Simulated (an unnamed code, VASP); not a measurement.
## One calculation of TlF, two programs

```
Tl F
1.0
    -1.95455    1.95455    2.76389
     1.95455   -1.95455    2.76389
     1.95455    1.95455   -2.76389
Tl F
1 1
Cartesian
  0.0000 0.0000 0.0000
  0.0000 0.0000 2.7639
```

Alike in both runs: functional PBEsol; k mesh 10 × 10 × 10; occupations gaussian, width 0.02 eV; no spin polarisation.

The unnamed code relaxed the structure, and its values are those at the end. VASP's run is a single point on that final structure, the one shown.

|  | VASP | unnamed code |
| --- | --- | --- |
| version | VASP 6.6.1 | unnamed code |
| potentials or method | VASP PAW PBE potentials, release 64 (Tl_d, F) | scalar-relativistic, plane waves, PAW |
| plane-wave cutoff (eV) | 520 | 420 |
| valence electrons in the cell | 20 | 20 |

|  | VASP | unnamed code | unnamed code less VASP |
| --- | --- | --- | --- |
| gap on the k mesh at the Fermi level (eV) | 1.84 | 1.84 | +0.001 |
| least direct gap on the mesh (eV) | 1.84 | 1.84 | +0.001 |
| pressure (GPa) | -0.2 | 0.0 | +0.21 |

The functional is the same, so the differences come from potentials, cutoffs and numerics.

Caveats: the PAW data sets were made with another functional, which shifts forces and pressure a little (VASP); spin-orbit coupling is left out, which as a rule narrows the gap of such compounds by several tenths of an eV. A k mesh can miss the band edges.

Run times:

|  | unnamed code | VASP |
| --- | --- | --- |
| wall time | 22 s | not given |
| run on | 1 thread | 1 core |
| processor | not recorded | Intel Xeon Platinum 8488C (Sapphire Rapids) |
| launch command | `dft run input.yaml --threads 1 --pin off --max-ram 2560MiB --backend cpu --events-out ev --progress --plain --runs-dir out` | `mpirun -np 1 vasp_std > vasp.out` |

Each run was timed once on a host shared with other jobs, which can slow it. The unnamed code's time covers its whole relaxation, of 7 steps. The unnamed code was a development build.
